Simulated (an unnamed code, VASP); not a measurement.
# CoSi2 in two plane-wave programs

One calculation is typed for both programs; each brings its own data sets. How far apart do they land? The cell is taken from a series of runs on this material, whose earlier steps may have relaxed, scaled, displaced or heated it; both programs get it as it stands.

Method: plane waves, with VASP 6.6.1 beside it; PBEsol, in the unnamed code.

## (1) Starting point

It takes space group Immm (No. 71, orthorhombic). Conventional cell: a = 3.644 Å, b = 3.770 Å, c = 5.412 Å, α = 90.00°, β = 90.00°, γ = 90.00°. Nearest to Si lie 4 Co at 2.29 to 2.30 Å. Co has 8 Si at 2.29 to 2.30 Å nearest. Farther neighbours are not listed.

As a file:

```
Si Co
1.0
    -0.04461    2.62119    2.70612
     2.62119   -0.04461    2.70612
     2.57659    2.57659    0.00000
Si Co
2 1
Direct
  0.25576 0.25576 0.24424
  0.74424 0.74424 0.75576
  0.00000 0.00000 0.00000
```

## (2) VASP: zone-centre phonons, PBEsol

Second derivatives magnify differences that forces hide, and they need a tight electronic threshold.

Lines of VASP's logs that name or quote its potential files are left out.

Contents of INCAR:

```
SYSTEM = CoSi2
PREC = Accurate
ENCUT = 600
EDIFF = 1E-08
NELM = 120
ISMEAR = 1
SIGMA = 0.2
LREAL = .FALSE.
ALGO = Normal
GGA = PS
NBANDS = 14
LASPH = .TRUE.
LORBIT = 11
LWAVE = .FALSE.
LCHARG = .FALSE.
ISIF = 2
IBRION = 8
GGA_COMPAT = .FALSE.
KPAR = 2
```

Contents of POSCAR:

```
CoSi2
1.0
   -0.0446067206      2.6211934929      2.7061182625
    2.6211934929     -0.0446067206      2.7061182625
    2.5765867723      2.5765867723      0.0000000000
Si Co
2 1
Direct
    0.2557574431      0.2557574431      0.2442425569
    0.7442425569      0.7442425569      0.7557574431
    0.0000000000      0.0000000000      0.0000000000
```

Contents of KPOINTS:

```
Automatic mesh
0
Gamma
16 16 16
0 0 0
```

Potentials, in the order of the species: Si and Co (PBE family, release 64).

Started as:

```console
$ mpirun -np 2 vasp_std
```

Numbers of over 12 decimals in the logs are rounded to 6 here.

The program printed:

```text
[banner, memory and clock lines left out]
running    2 mpi-ranks, on    1 nodes
 distrk:  each k-point on    1 cores,    2 groups
 distr:  one band on    1 cores,    1 groups

 POSCAR found type information on POSCAR SiCo
 POSCAR found :  2 types and       3 ions
|                                                                             |
|               ----> ADVICE to this user running VASP <----                  |
|                                                                             |
|     You enforced a specific xc type in the INCAR file but a different       |
|     [... a line on the potential file left out ...]
|     I HOPE YOU KNOW WHAT YOU ARE DOING!                                     |
|                                                                             |

 LDA part: xc-table for (Slater+PW92), standard interpolation
 POSCAR, INCAR and KPOINTS ok, starting setup
 FFT: planning ... GRIDC
 FFT: planning ... GRID_SOFT
 FFT: planning ... GRID
 WAVECAR not read
 entering main loop
       N       E                     dE             d eps       ncg     rms          rms(c)
DAV:   1     0.703920942923E+02    0.70392E+02   -0.76634E+03 17428   0.131E+03
DAV:   2    -0.184056608102E+02   -0.88798E+02   -0.80943E+02 18156   0.243E+02
DAV:   3    -0.225166429684E+02   -0.41110E+01   -0.39919E+01 22876   0.585E+01
DAV:   4    -0.225976753179E+02   -0.81032E-01   -0.80925E-01 20560   0.760E+00
DAV:   5    -0.226001110205E+02   -0.24357E-02   -0.24355E-02 23258   0.142E+00    0.155E+01
DAV:   6    -0.261536296287E+02   -0.35535E+01   -0.32217E+01 19966   0.123E+02    0.177E+01
DAV:   7    -0.209961131293E+02    0.51575E+01   -0.14073E+01 22172   0.964E+01    0.360E+00
DAV:   8    -0.210016213096E+02   -0.55082E-02   -0.98846E-01 21544   0.724E+00    0.195E+00
DAV:   9    -0.209622440887E+02    0.39377E-01   -0.10068E-01 21566   0.641E+00    0.466E-01
DAV:  10    -0.209617854130E+02    0.45868E-03   -0.72615E-03 26332   0.127E+00    0.115E-01
DAV:  11    -0.209616157535E+02    0.16966E-03   -0.66545E-04 24944   0.502E-01    0.412E-02
DAV:  12    -0.209616261057E+02   -0.10352E-04   -0.38883E-05 20656   0.514E-02    0.202E-02
DAV:  13    -0.209616245321E+02    0.15736E-05   -0.32374E-06 26032   0.246E-02    0.594E-03
DAV:  14    -0.209616245380E+02   -0.59083E-08   -0.93961E-07 27200   0.142E-02    0.287E-03
DAV:  15    -0.209616246002E+02   -0.62143E-07   -0.14418E-07 26352   0.707E-03    0.823E-04
DAV:  16    -0.209616246314E+02   -0.31290E-07   -0.14508E-08 13082   0.160E-03    0.184E-04
DAV:  17    -0.209616246274E+02    0.40332E-08   -0.48853E-09 11424   0.784E-04
   1 F= -.20961625E+02 E0= -.20961782E+02  d E =0.472424E-03
 Linear response reoptimize wavefunctions to high precision
DAV:   1    -0.209616246292E+02   -0.17535E-08   -0.10377E-09 13722   0.473E-04
DAV:   2    -0.209616246292E+02   -0.23192E-10   -0.26052E-10 10596   0.149E-04
 Linear response DOF=           4
 Linear response progress:
  Degree of freedom:   1/  4
       N       E                     dE             d eps       ncg     rms          rms(c)
RMM:   1    -0.206414840883E-01   -0.20641E-01    0.30068E-02145192   0.131E+00
RMM:   2    -0.179935215655E-01    0.26480E-02   -0.99015E-04 80665   0.583E-01    0.106E-01
RMM:   3    -0.182035219480E-01   -0.21000E-03   -0.53115E-04 95605   0.179E-01    0.553E-02
RMM:   4    -0.184240854685E-01   -0.22056E-03   -0.94687E-05 89579   0.752E-02    0.915E-03
RMM:   5    -0.184125347619E-01    0.11551E-04   -0.84441E-06 99860   0.226E-02    0.550E-03
RMM:   6    -0.183908333932E-01    0.21701E-04   -0.11633E-06 99922   0.861E-03    0.125E-03
RMM:   7    -0.184039217700E-01   -0.13088E-04   -0.36741E-07 95246   0.414E-03    0.515E-04
RMM:   8    -0.184020003295E-01    0.19214E-05   -0.20982E-08103289   0.124E-03    0.122E-04
RMM:   9    -0.184019046144E-01    0.95715E-07    0.64379E-10107631   0.366E-04    0.670E-05
RMM:  10    -0.184019323958E-01   -0.27781E-07   -0.50384E-10 92874   0.155E-04    0.326E-05
RMM:  11    -0.184020316324E-01   -0.99237E-07    0.13612E-09102631   0.582E-05    0.143E-05
RMM:  12    -0.184019597222E-01    0.71910E-07    0.21019E-09 97560   0.329E-05    0.392E-06
RMM:  13    -0.184019602875E-01   -0.56526E-09    0.19158E-09106045   0.153E-05    0.843E-07
 first order change of Fermi-energy   0.74330E-05
 force on displaced ion       1 direction 1 :  -9.746  -0.304  -0.000
 Linear response progress:
  Degree of freedom:   2/  4
       N       E                     dE             d eps       ncg     rms          rms(c)
RMM:   1    -0.207383786195E-01   -0.20738E-01    0.23690E-02 42269   0.132E+00
RMM:   2    -0.179038922121E-01    0.28345E-02   -0.10375E-03 24798   0.584E-01    0.995E-02
RMM:   3    -0.181046196101E-01   -0.20073E-03   -0.52872E-04 28759   0.180E-01    0.549E-02
RMM:   4    -0.183027704588E-01   -0.19815E-03   -0.13245E-04 22999   0.135E-01    0.479E-02
RMM:   5    -0.183081341647E-01   -0.53637E-05   -0.42726E-05 22876   0.939E-02    0.748E-03
RMM:   6    -0.182953195173E-01    0.12815E-04   -0.61843E-06 29921   0.184E-02    0.466E-03
RMM:   7    -0.182718976339E-01    0.23422E-04   -0.16483E-06 28251   0.982E-03    0.172E-03
RMM:   8    -0.182836495727E-01   -0.11752E-04   -0.20046E-07 27206   0.455E-03    0.316E-04
RMM:   9    -0.182844628112E-01   -0.81324E-06   -0.49545E-08 32427   0.145E-03    0.173E-04
RMM:  10    -0.182837319606E-01    0.73085E-06    0.32890E-09 29426   0.514E-04    0.680E-05
RMM:  11    -0.182838612378E-01   -0.12928E-06   -0.20752E-09 30872   0.195E-04    0.181E-05
RMM:  12    -0.182838395607E-01    0.21677E-07    0.15952E-10 31555   0.624E-05    0.115E-05
RMM:  13    -0.182838370795E-01    0.24812E-08   -0.35982E-11 31908   0.227E-05    0.190E-06
 first order change of Fermi-energy   0.14708E+00
 force on displaced ion       1 direction 3 :   0.000   0.000  -9.006
 Linear response progress:
  Degree of freedom:   3/  4
       N       E                     dE             d eps       ncg     rms          rms(c)
RMM:   1    -0.175918043599E+00   -0.17592E+00   -0.13226E-01 50121   0.268E+00
RMM:   2    -0.172470734015E+00    0.34473E-02   -0.29964E-03 43766   0.731E-01    0.194E-01
RMM:   3    -0.172403664008E+00    0.67070E-04   -0.55390E-04 48111   0.178E-01    0.113E-01
RMM:   4    -0.173027917152E+00   -0.62425E-03   -0.36496E-04 51368   0.135E-01    0.911E-03
RMM:   5    -0.172997853076E+00    0.30064E-04   -0.15557E-05 51915   0.362E-02    0.676E-03
RMM:   6    -0.172993525399E+00    0.43277E-05   -0.16023E-06 46465   0.136E-02    0.425E-03
RMM:   7    -0.172966537478E+00    0.26988E-04   -0.67945E-07 52897   0.641E-03    0.102E-03
RMM:   8    -0.172959895199E+00    0.66423E-05   -0.41215E-08 53573   0.202E-03    0.437E-04
RMM:   9    -0.172954454506E+00    0.54407E-05   -0.38031E-09 49073   0.545E-04    0.970E-05
RMM:  10    -0.172954773017E+00   -0.31851E-06   -0.11904E-09 54356   0.220E-04    0.257E-05
RMM:  11    -0.172954558349E+00    0.21467E-06   -0.86457E-10 51909   0.958E-05    0.958E-06
RMM:  12    -0.172954639123E+00   -0.80774E-07   -0.97111E-10 55689   0.417E-05    0.258E-06
RMM:  13    -0.172954631627E+00    0.74960E-08   -0.88030E-10 60007   0.194E-05    0.562E-07
 first order change of Fermi-energy   0.54983E-03
 force on displaced ion       3 direction 1 : -12.941  -0.411   0.000
 Linear response progress:
  Degree of freedom:   4/  4
       N       E                     dE             d eps       ncg     rms          rms(c)
RMM:   1    -0.176203878003E+00   -0.17620E+00   -0.13445E-01 28468   0.269E+00
RMM:   2    -0.172402119304E+00    0.38018E-02   -0.30973E-03 24646   0.747E-01    0.196E-01
RMM:   3    -0.172319665026E+00    0.82454E-04   -0.60714E-04 27101   0.185E-01    0.114E-01
RMM:   4    -0.172908140162E+00   -0.58848E-03   -0.35905E-04 29030   0.133E-01    0.105E-02
RMM:   5    -0.172892285454E+00    0.15855E-04   -0.17944E-05 29096   0.356E-02    0.489E-03
RMM:   6    -0.172880534611E+00    0.11751E-04   -0.12306E-06 29413   0.987E-03    0.290E-03
RMM:   7    -0.172870915901E+00    0.96187E-05   -0.26219E-07 25069   0.597E-03    0.120E-03
RMM:   8    -0.172858917493E+00    0.11998E-04   -0.61527E-08 30032   0.196E-03    0.407E-04
RMM:   9    -0.172856422422E+00    0.24951E-05   -0.53128E-09 25717   0.909E-04    0.171E-04
RMM:  10    -0.172855426349E+00    0.99607E-06   -0.21744E-09 27305   0.455E-04    0.385E-05
RMM:  11    -0.172855204841E+00    0.22151E-06   -0.80862E-10 30623   0.159E-04    0.120E-05
RMM:  12    -0.172855207496E+00   -0.26544E-08   -0.85988E-10 31463   0.441E-05    0.460E-06
 first order change of Fermi-energy  -0.84505E-04
 force on displaced ion       3 direction 3 :   0.000   0.000 -12.976
 Linear response finished
```

OUTCAR, selected parts (step 2):

```text
ion  position               nearest neighbor table
   1  0.256  0.256  0.244-   3 2.29   3 2.29   3 2.30   3 2.30   2 2.62   2 2.62   2 2.62   2 2.62
                             2 2.64   2 2.77
   2  0.744  0.744  0.756-   3 2.29   3 2.29   3 2.30   3 2.30   1 2.62   1 2.62   1 2.62   1 2.62
                             1 2.64   1 2.77
   3  0.000  0.000  0.000-   1 2.29   2 2.29   2 2.29   1 2.29   2 2.30   2 2.30   1 2.30   1 2.30

  LATTYP: Found a body centered orthorhombic cell.
 ALAT       =     3.6438439580
 B/A-ratio  =     1.0346246601
 C/A-ratio  =     1.4853096311

 Subroutine GETGRP returns: Found  8 space group operations
 (whereof  8 operations were pure point group operations)

The static configuration has the point symmetry D_2h.

 Found    621 irreducible k-points:

   k-points           NKPTS =    621   k-points in BZ     NKDIM =    621   number of bands    NBANDS=     14

   dimension x,y,z NGX =    30 NGY =   30 NGZ =   30
   dimension x,y,z NGXF=    60 NGYF=   60 NGZF=   60

   ENCUT  =  600.0 eV  44.10 Ry    6.64 a.u.   7.53  7.53  7.28*2*pi/ulx,y,z

   NELECT =      17.0000    total number of electrons

 k-points in reciprocal lattice and weights: Automatic mesh
   0.00000000  0.00000000  0.00000000       0.000
   0.06250000  0.00000000  0.00000000       0.001
   0.12500000  0.00000000  0.00000000       0.001
   0.18750000  0.00000000  0.00000000       0.001
   0.25000000  0.00000000  0.00000000       0.001
   0.31250000  0.00000000  0.00000000       0.001
   0.37500000  0.00000000  0.00000000       0.001
   0.43750000  0.00000000  0.00000000       0.001
   0.50000000  0.00000000  0.00000000       0.000
[...]
0.25000000  0.25000000  0.50000000       0.000
  -0.25000000  0.25000000  0.50000000       0.000

 average (electrostatic) potential at core
       1 -78.7127       2 -78.7127       3 -77.6776

  Total        0.6015796      0.6015796      0.0075178      0.5902702      0.0000000      0.0000000
  in kB       25.9271366     25.9271366      0.3240052     25.4397198      0.0000000      0.0000000
  external PRESSURE =      17.3927595 kB  Pullay stress =       0.0000000 kB

  energy-cutoff  :      600.00
  volume of cell :       37.17
      direct lattice vectors                 reciprocal lattice vectors
    -0.044606721  2.621193493  2.706118262    -0.187560942  0.187560942  0.184766500
     2.621193493 -0.044606721  2.706118262     0.187560942 -0.187560942  0.184766500
     2.576586772  2.576586772  0.000000000     0.194055176  0.194055176 -0.184766500

 POSITION                                       TOTAL-FORCE (eV/Angst)
 -----------------------------------------------------------------------------------
      1.28829      1.28829      1.38422        -0.000000     -0.000000      0.000062
      3.86488      3.86488      4.02802         0.000000      0.000000     -0.000062
      0.00000      0.00000      0.00000         0.000000      0.000000     -0.000000
 -----------------------------------------------------------------------------------
    total drift:                                0.000000     -0.000000      0.000000

 Eigenvectors and eigenvalues of the dynamical matrix
 ----------------------------------------------------

   1 f  =   10.804854 THz    67.888898 2PiTHz  360.411127 cm-1    44.685265 meV
             X         Y         Z           dx          dy          dz
      1.288293  1.288293  1.384220    -0.500000   -0.500000   -0.000000
      3.864880  3.864880  4.028017     0.500000    0.500000    0.000000
      0.000000  0.000000  0.000000    -0.000000   -0.000000   -0.000000

   2 f  =   10.655008 THz    66.947391 2PiTHz  355.412815 cm-1    44.065553 meV
             X         Y         Z           dx          dy          dz
      1.288293  1.288293  1.384220     0.357868    0.357868    0.000000
      3.864880  3.864880  4.028017     0.357868    0.357868   -0.000000
      0.000000  0.000000  0.000000    -0.493822   -0.493822   -0.000000

   3 f  =   10.500212 THz    65.974778 2PiTHz  350.249371 cm-1    43.425368 meV
             X         Y         Z           dx          dy          dz
      1.288293  1.288293  1.384220    -0.000000   -0.000000    0.505922
      3.864880  3.864880  4.028017    -0.000000   -0.000000    0.505922
      0.000000  0.000000  0.000000     0.000000    0.000000   -0.698631

   4 f  =   10.481646 THz    65.858125 2PiTHz  349.630082 cm-1    43.348586 meV
             X         Y         Z           dx          dy          dz
      1.288293  1.288293  1.384220     0.500000   -0.500000    0.000000
      3.864880  3.864880  4.028017    -0.500000    0.500000   -0.000000
      0.000000  0.000000  0.000000    -0.000000    0.000000   -0.000000

   5 f  =   10.316150 THz    64.818281 2PiTHz  344.109719 cm-1    42.664148 meV
             X         Y         Z           dx          dy          dz
      1.288293  1.288293  1.384220    -0.357675    0.357675   -0.000000
      3.864880  3.864880  4.028017    -0.357675    0.357675    0.000000
      0.000000  0.000000  0.000000     0.494103   -0.494103   -0.000000

   6 f  =   10.014837 THz    62.925077 2PiTHz  334.059006 cm-1    41.418019 meV
             X         Y         Z           dx          dy          dz
      1.288293  1.288293  1.384220    -0.000000    0.000000    0.707107
      3.864880  3.864880  4.028017    -0.000000    0.000000   -0.707107
      0.000000  0.000000  0.000000     0.000000   -0.000000    0.000000

   7 f/i=    0.000923 THz     0.005802 2PiTHz    0.030804 cm-1     0.003819 meV
             X         Y         Z           dx          dy          dz
      1.288293  1.288293  1.384220     0.000000   -0.000000   -0.494007
      3.864880  3.864880  4.028017     0.000000   -0.000000   -0.494007
      0.000000  0.000000  0.000000     0.000000   -0.000000   -0.715482

   8 f/i=    0.002858 THz     0.017958 2PiTHz    0.095334 cm-1     0.011820 meV
             X         Y         Z           dx          dy          dz
      1.288293  1.288293  1.384220     0.349383   -0.349383    0.000000
      3.864880  3.864880  4.028017     0.349383   -0.349383    0.000000
      0.000000  0.000000  0.000000     0.505829   -0.505829    0.000000

   9 f/i=    0.002951 THz     0.018542 2PiTHz    0.098436 cm-1     0.012204 meV
             X         Y         Z           dx          dy          dz
      1.288293  1.288293  1.384220    -0.349185   -0.349185    0.000000
      3.864880  3.864880  4.028017    -0.349185   -0.349185    0.000000
      0.000000  0.000000  0.000000    -0.506102   -0.506102    0.000000

 ELASTIC MODULI CONTR FROM IONIC RELAXATION (kBar)
 Direction    XX          YY          ZZ          XY          YZ          ZX
 --------------------------------------------------------------------------------
 XX          -4.0543     -4.0543      6.8502    -55.6105      0.0000      0.0000
 YY          -4.0543     -4.0543      6.8502    -55.6105      0.0000     -0.0000
 ZZ           6.8502      6.8502    -11.5743     93.9601     -0.0000      0.0000
 XY         -55.6105    -55.6105     93.9601   -762.7705      0.0000     -0.0000
 YZ           0.0000      0.0000     -0.0000      0.0000   -563.7408    -23.8242
 ZX           0.0000     -0.0000      0.0000     -0.0000    -23.8242   -553.7938
 --------------------------------------------------------------------------------
```

This run has no spin polarisation, so a moment on Co, if there is one, isn't seen. Its electron count is odd, so without a moment it is a metal by construction.

(Part 1 of 2 ends here.)

[Lines on the potential files, build, host, timing and source positions are cut from VASP's logs without a mark.]

[Logs are printed without paths, hosts, clocks, repeated set-up lines and the standing remarks that a program may print on its own settings, such as how far it seeks lower states.]

[Hosts, paths, dates, database ids (printed as entryN), source tags and the programs' standing remarks are cut or masked in the printed files.]

[VASP runs that did not converge can be left out without a line of their own.]
